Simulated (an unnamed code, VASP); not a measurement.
## ScBi: VASP beside the unnamed code

One calculation is typed for both programs; each brings its own data sets. How far apart do they land? The cell is taken from a series of runs on this material, whose earlier steps may have relaxed, scaled, displaced or heated it; both programs get it as it stands.

Calculated with the unnamed code; plane waves, with VASP 6.6.1 beside it; PBEsol.

### 1. Set-up

The structure is cubic, space group Fm-3m (No. 225). The conventional cell has a = 6.000 Å, b = 6.000 Å, c = 6.000 Å, α = 90.00°, β = 90.00°, γ = 90.00°. Sc has 6 Bi at 3.00 Å nearest. Nearest to Bi lie 6 Sc at 3.00 Å. Farther neighbours are not listed.

Coordinates:

```cif
data_structure
_symmetry_space_group_name_H-M 'P 1'
_symmetry_Int_Tables_number 1
_cell_length_a 4.2424
_cell_length_b 4.2424
_cell_length_c 4.2424
_cell_angle_alpha 60.000
_cell_angle_beta 60.000
_cell_angle_gamma 60.000
_cell_volume 53.99
loop_
_atom_site_label
_atom_site_type_symbol
_atom_site_fract_x
_atom_site_fract_y
_atom_site_fract_z
_atom_site_occupancy
Sc1 Sc 0.50000 0.50000 0.50000 1
Bi2 Bi 0.00000 0.00000 0.00000 1
```

### 2. VASP: zone-centre phonons, PBEsol

Second derivatives magnify differences that forces hide, and they need a tight electronic threshold.

Lines of VASP's logs that name or quote its potential files are left out.

The input, INCAR:

```
SYSTEM = ScBi
PREC = Accurate
ENCUT = 500
EDIFF = 1E-08
NELM = 120
ISMEAR = 1
SIGMA = 0.2
LREAL = .FALSE.
ALGO = Normal
GGA = PS
NBANDS = 19
LASPH = .TRUE.
LORBIT = 11
LWAVE = .FALSE.
LCHARG = .FALSE.
ISIF = 2
IBRION = 8
GGA_COMPAT = .FALSE.
KPAR = 2
```

The input, POSCAR:

```
ScBi
1.0
    0.0000000000      2.9998135477      2.9998135477
    2.9998135477      0.0000000000      2.9998135477
    2.9998135477      2.9998135477      0.0000000000
Sc Bi
1 1
Direct
    0.5000000000      0.5000000000      0.5000000000
    0.0000000000      0.0000000000      0.0000000000
```

The input, KPOINTS:

```
Automatic mesh
0
Gamma
12 12 12
0 0 0
```

PAW data sets: Sc_sv and Bi_d (PBE family, release 64).

Launch:

```
> mpirun -np 2 vasp_std
```

Numbers of over 12 decimals in the logs are rounded to 6 here.

The log of the run:

```text
[banner, memory and clock lines left out]
running    2 mpi-ranks, on    1 nodes
 distrk:  each k-point on    1 cores,    2 groups
 distr:  one band on    1 cores,    1 groups

 POSCAR found type information on POSCAR ScBi
 POSCAR found :  2 types and       2 ions
|                                                                             |
|               ----> ADVICE to this user running VASP <----                  |
|                                                                             |
|     You enforced a specific xc type in the INCAR file but a different       |
|     [... a line on the potential file left out ...]
|     I HOPE YOU KNOW WHAT YOU ARE DOING!                                     |
|                                                                             |

 LDA part: xc-table for (Slater+PW92), standard interpolation
 POSCAR, INCAR and KPOINTS ok, starting setup
 FFT: planning ... GRIDC
 FFT: planning ... GRID_SOFT
 FFT: planning ... GRID
 WAVECAR not read
 entering main loop
       N       E                     dE             d eps       ncg     rms          rms(c)
DAV:   1     0.309758339121E+03    0.30976E+03   -0.13255E+04  2768   0.154E+03
DAV:   2     0.768171407110E+01   -0.30208E+03   -0.29835E+03  2848   0.489E+02
DAV:   3    -0.131945783441E+02   -0.20876E+02   -0.20563E+02  3534   0.153E+02
DAV:   4    -0.139774380921E+02   -0.78286E+00   -0.78044E+00  4074   0.286E+01
DAV:   5    -0.139971750251E+02   -0.19737E-01   -0.19735E-01  3740   0.420E+00    0.693E+00
DAV:   6    -0.124025131991E+02    0.15947E+01   -0.39521E+00  3633   0.210E+01    0.161E+00
DAV:   7    -0.123758200314E+02    0.26693E-01   -0.16658E-01  3634   0.435E+00    0.938E-01
DAV:   8    -0.123686627284E+02    0.71573E-02   -0.34416E-02  3298   0.235E+00    0.235E-01
DAV:   9    -0.123687832436E+02   -0.12052E-03   -0.40462E-03  3751   0.831E-01    0.999E-02
DAV:  10    -0.123686652810E+02    0.11796E-03   -0.12929E-03  3576   0.430E-01    0.407E-02
DAV:  11    -0.123686797521E+02   -0.14471E-04   -0.31767E-04  3594   0.231E-01    0.334E-02
DAV:  12    -0.123686516567E+02    0.28095E-04   -0.46748E-05  3591   0.820E-02    0.972E-03
DAV:  13    -0.123686502324E+02    0.14244E-05   -0.85912E-06  4103   0.266E-02    0.264E-03
DAV:  14    -0.123686502587E+02   -0.26326E-07   -0.34928E-07  3920   0.584E-03    0.804E-04
DAV:  15    -0.123686501516E+02    0.10715E-06   -0.11607E-07  3705   0.346E-03    0.228E-04
DAV:  16    -0.123686501614E+02   -0.98435E-08   -0.45487E-09  1512   0.855E-04
   1 F= -.12368650E+02 E0= -.12368804E+02  d E =0.460312E-03
 Linear response reoptimize wavefunctions to high precision
DAV:   1    -0.123686501646E+02   -0.32001E-08   -0.30550E-09  2873   0.442E-04
DAV:   2    -0.123686501646E+02   -0.10459E-10   -0.14744E-10  1452   0.180E-04
 Linear response DOF=           2
 Linear response progress:
  Degree of freedom:   1/  2
       N       E                     dE             d eps       ncg     rms          rms(c)
RMM:   1    -0.768960300001E+00   -0.76896E+00   -0.66173E+01  6424   0.143E+02
RMM:   2    -0.762129177802E+00    0.68311E-02   -0.11953E-01  9092   0.342E+00    0.154E-01
RMM:   3    -0.762848156784E+00   -0.71898E-03   -0.20877E-02 11603   0.128E+00    0.582E-02
RMM:   4    -0.761563800304E+00    0.12844E-02   -0.29615E-03 12530   0.444E-01    0.350E-02
RMM:   5    -0.761769216512E+00   -0.20542E-03   -0.40730E-04 12216   0.173E-01    0.195E-02
RMM:   6    -0.761876979699E+00   -0.10776E-03   -0.50089E-05 12972   0.571E-02    0.742E-03
RMM:   7    -0.761942022635E+00   -0.65043E-04   -0.57680E-06 12883   0.189E-02    0.180E-03
RMM:   8    -0.761973865024E+00   -0.31842E-04   -0.79581E-07 12423   0.743E-03    0.429E-04
RMM:   9    -0.761975970343E+00   -0.21053E-05   -0.24658E-07 13280   0.284E-03    0.283E-04
RMM:  10    -0.761980120900E+00   -0.41506E-05   -0.62814E-08 13079   0.105E-03    0.361E-05
RMM:  11    -0.761980213820E+00   -0.92920E-07   -0.15809E-08 13480   0.447E-04    0.190E-05
RMM:  12    -0.761980262852E+00   -0.49032E-07   -0.12697E-09 13275   0.216E-04    0.157E-05
RMM:  13    -0.761980676517E+00   -0.41367E-06    0.10221E-08 12347   0.111E-04    0.486E-06
RMM:  14    -0.761980578246E+00    0.98272E-07    0.52083E-09 12716   0.632E-05    0.127E-06
RMM:  15    -0.761980571921E+00    0.63249E-08    0.10784E-08 11446   0.410E-05    0.218E-06
 first order change of Fermi-energy   0.66912E-03
 force on displaced ion       1 direction 1 :  -4.605   0.000   0.000
 Linear response progress:
  Degree of freedom:   2/  2
       N       E                     dE             d eps       ncg     rms          rms(c)
RMM:   1    -0.325742116847E+00   -0.32574E+00    0.37200E-01  7672   0.861E+00
RMM:   2    -0.334650953061E+00   -0.89088E-02   -0.28061E-02 11524   0.118E+00    0.593E-02
RMM:   3    -0.335290656761E+00   -0.63970E-03   -0.19346E-03 12083   0.279E-01    0.381E-02
RMM:   4    -0.335859013652E+00   -0.56836E-03   -0.24577E-04 12377   0.131E-01    0.517E-03
RMM:   5    -0.335778685711E+00    0.80328E-04   -0.33360E-05 12303   0.411E-02    0.301E-03
RMM:   6    -0.335778917869E+00   -0.23216E-06   -0.39395E-06 13124   0.133E-02    0.173E-03
RMM:   7    -0.335774751666E+00    0.41662E-05   -0.54328E-07 12425   0.470E-03    0.358E-04
RMM:   8    -0.335769348222E+00    0.54034E-05   -0.11374E-07 12419   0.200E-03    0.141E-04
RMM:   9    -0.335765269955E+00    0.40783E-05   -0.24509E-08 12684   0.836E-04    0.429E-05
RMM:  10    -0.335764757531E+00    0.51242E-06   -0.69827E-09 12532   0.384E-04    0.142E-05
RMM:  11    -0.335765116540E+00   -0.35901E-06   -0.19819E-09 13076   0.182E-04    0.163E-05
RMM:  12    -0.335764568845E+00    0.54769E-06   -0.39042E-10 11507   0.110E-04    0.469E-06
RMM:  13    -0.335764635340E+00   -0.66495E-07    0.97625E-10 12070   0.564E-05    0.197E-06
RMM:  14    -0.335764604224E+00    0.31116E-07   -0.21081E-10 13900   0.341E-05    0.126E-06
RMM:  15    -0.335764564046E+00    0.40178E-07    0.57442E-11 12908   0.251E-05    0.203E-07
RMM:  16    -0.335764571409E+00   -0.73627E-08   -0.15735E-10 10230   0.199E-05    0.200E-07
 first order change of Fermi-energy   0.46801E-03
 force on displaced ion       2 direction 1 :  -4.619   0.000   0.000
 Linear response finished
```

Parts of OUTCAR (step 2):

```text
ion  position               nearest neighbor table
   1  0.500  0.500  0.500-   2 3.00   2 3.00   2 3.00   2 3.00   2 3.00   2 3.00
   2  0.000  0.000  0.000-   1 3.00   1 3.00   1 3.00   1 3.00   1 3.00   1 3.00

  LATTYP: Found a face centered cubic cell.
 ALAT       =     5.9996270954

 Subroutine GETGRP returns: Found 48 space group operations
 (whereof 48 operations were pure point group operations)

The static configuration has the point symmetry O_h .

 Found     72 irreducible k-points:

   k-points           NKPTS =     72   k-points in BZ     NKDIM =     72   number of bands    NBANDS=     19

   dimension x,y,z NGX =    32 NGY =   32 NGZ =   32
   dimension x,y,z NGXF=    64 NGYF=   64 NGZF=   64

   ENCUT  =  500.0 eV  36.75 Ry    6.06 a.u.   7.73  7.73  7.73*2*pi/ulx,y,z

   NELECT =      26.0000    total number of electrons

 k-points in reciprocal lattice and weights: Automatic mesh
   0.00000000  0.00000000  0.00000000       0.001
   0.08333333  0.00000000  0.00000000       0.005
   0.16666667  0.00000000  0.00000000       0.005
   0.25000000  0.00000000  0.00000000       0.005
   0.33333333  0.00000000  0.00000000       0.005
   0.41666667  0.00000000  0.00000000       0.005
   0.50000000  0.00000000  0.00000000       0.002
   0.08333333  0.08333333  0.00000000       0.003
   0.16666667  0.08333333  0.00000000       0.014
[...]
-0.33333333  0.50000000  0.16666667       0.007
  -0.25000000  0.50000000  0.25000000       0.003

 average (electrostatic) potential at core
       1 -45.4138       2-103.8625

  Total       -0.6099339     -0.6099339     -0.6099339      0.0000000      0.0000000      0.0000000
  in kB      -18.1000831    -18.1000831    -18.1000831      0.0000000      0.0000000      0.0000000
  external PRESSURE =     -18.1000831 kB  Pullay stress =       0.0000000 kB

  energy-cutoff  :      500.00
  volume of cell :       53.99
      direct lattice vectors                 reciprocal lattice vectors
     0.000000000  2.999813548  2.999813548    -0.166677026  0.166677026  0.166677026
     2.999813548  0.000000000  2.999813548     0.166677026 -0.166677026  0.166677026
     2.999813548  2.999813548  0.000000000     0.166677026  0.166677026 -0.166677026

 POSITION                                       TOTAL-FORCE (eV/Angst)
 -----------------------------------------------------------------------------------
      2.99981      2.99981      2.99981         0.000000     -0.000000     -0.000000
      0.00000      0.00000      0.00000        -0.000000      0.000000      0.000000
 -----------------------------------------------------------------------------------
    total drift:                                0.000000     -0.000000     -0.000000

 Eigenvectors and eigenvalues of the dynamical matrix
 ----------------------------------------------------

   1 f  =    5.517114 THz    34.665049 2PiTHz  184.031110 cm-1    22.816939 meV
             X         Y         Z           dx          dy          dz
      2.999814  2.999814  2.999814    -0.906938    0.000000    0.000000
      0.000000  0.000000  0.000000     0.421265    0.000000    0.000000

   2 f  =    5.517114 THz    34.665049 2PiTHz  184.031110 cm-1    22.816939 meV
             X         Y         Z           dx          dy          dz
      2.999814  2.999814  2.999814     0.000000   -0.906938   -0.000000
      0.000000  0.000000  0.000000     0.000000    0.421265    0.000000

   3 f  =    5.517114 THz    34.665049 2PiTHz  184.031110 cm-1    22.816939 meV
             X         Y         Z           dx          dy          dz
      2.999814  2.999814  2.999814     0.000000   -0.000000    0.906938
      0.000000  0.000000  0.000000     0.000000    0.000000   -0.421265

   4 f/i=    0.003088 THz     0.019405 2PiTHz    0.103019 cm-1     0.012773 meV
             X         Y         Z           dx          dy          dz
      2.999814  2.999814  2.999814     0.000000   -0.371669    0.198309
      0.000000  0.000000  0.000000     0.000000   -0.800162    0.426938

   5 f/i=    0.003088 THz     0.019405 2PiTHz    0.103019 cm-1     0.012773 meV
             X         Y         Z           dx          dy          dz
      2.999814  2.999814  2.999814    -0.421265    0.000000    0.000000
      0.000000  0.000000  0.000000    -0.906938    0.000000    0.000000

   6 f/i=    0.003088 THz     0.019405 2PiTHz    0.103019 cm-1     0.012773 meV
             X         Y         Z           dx          dy          dz
      2.999814  2.999814  2.999814     0.000000    0.198309    0.371669
      0.000000  0.000000  0.000000     0.000000    0.426938    0.800162

 ELASTIC MODULI CONTR FROM IONIC RELAXATION (kBar)
 Direction    XX          YY          ZZ          XY          YZ          ZX
 --------------------------------------------------------------------------------
 XX           0.0000      0.0000      0.0000      0.0000      0.0000      0.0000
 YY           0.0000      0.0000      0.0000      0.0000      0.0000      0.0000
 ZZ           0.0000      0.0000      0.0000      0.0000      0.0000      0.0000
 XY           0.0000      0.0000      0.0000      0.0000      0.0000      0.0000
 YZ           0.0000      0.0000      0.0000      0.0000      0.0000      0.0000
 ZX           0.0000      0.0000      0.0000      0.0000      0.0000      0.0000
 --------------------------------------------------------------------------------
```

(Part 1 of 2 ends here.)

[Lines on the potential files, build, host, timing and source positions are cut from VASP's logs without a mark.]

[Logs are printed without paths, hosts, clocks, repeated set-up lines and the standing remarks that a program may print on its own settings, such as how far it seeks lower states.]

[Hosts, paths, dates, database ids (printed as entryN), source tags and the programs' standing remarks are cut or masked in the printed files.]

[VASP runs that did not converge can be left out without a line of their own.]
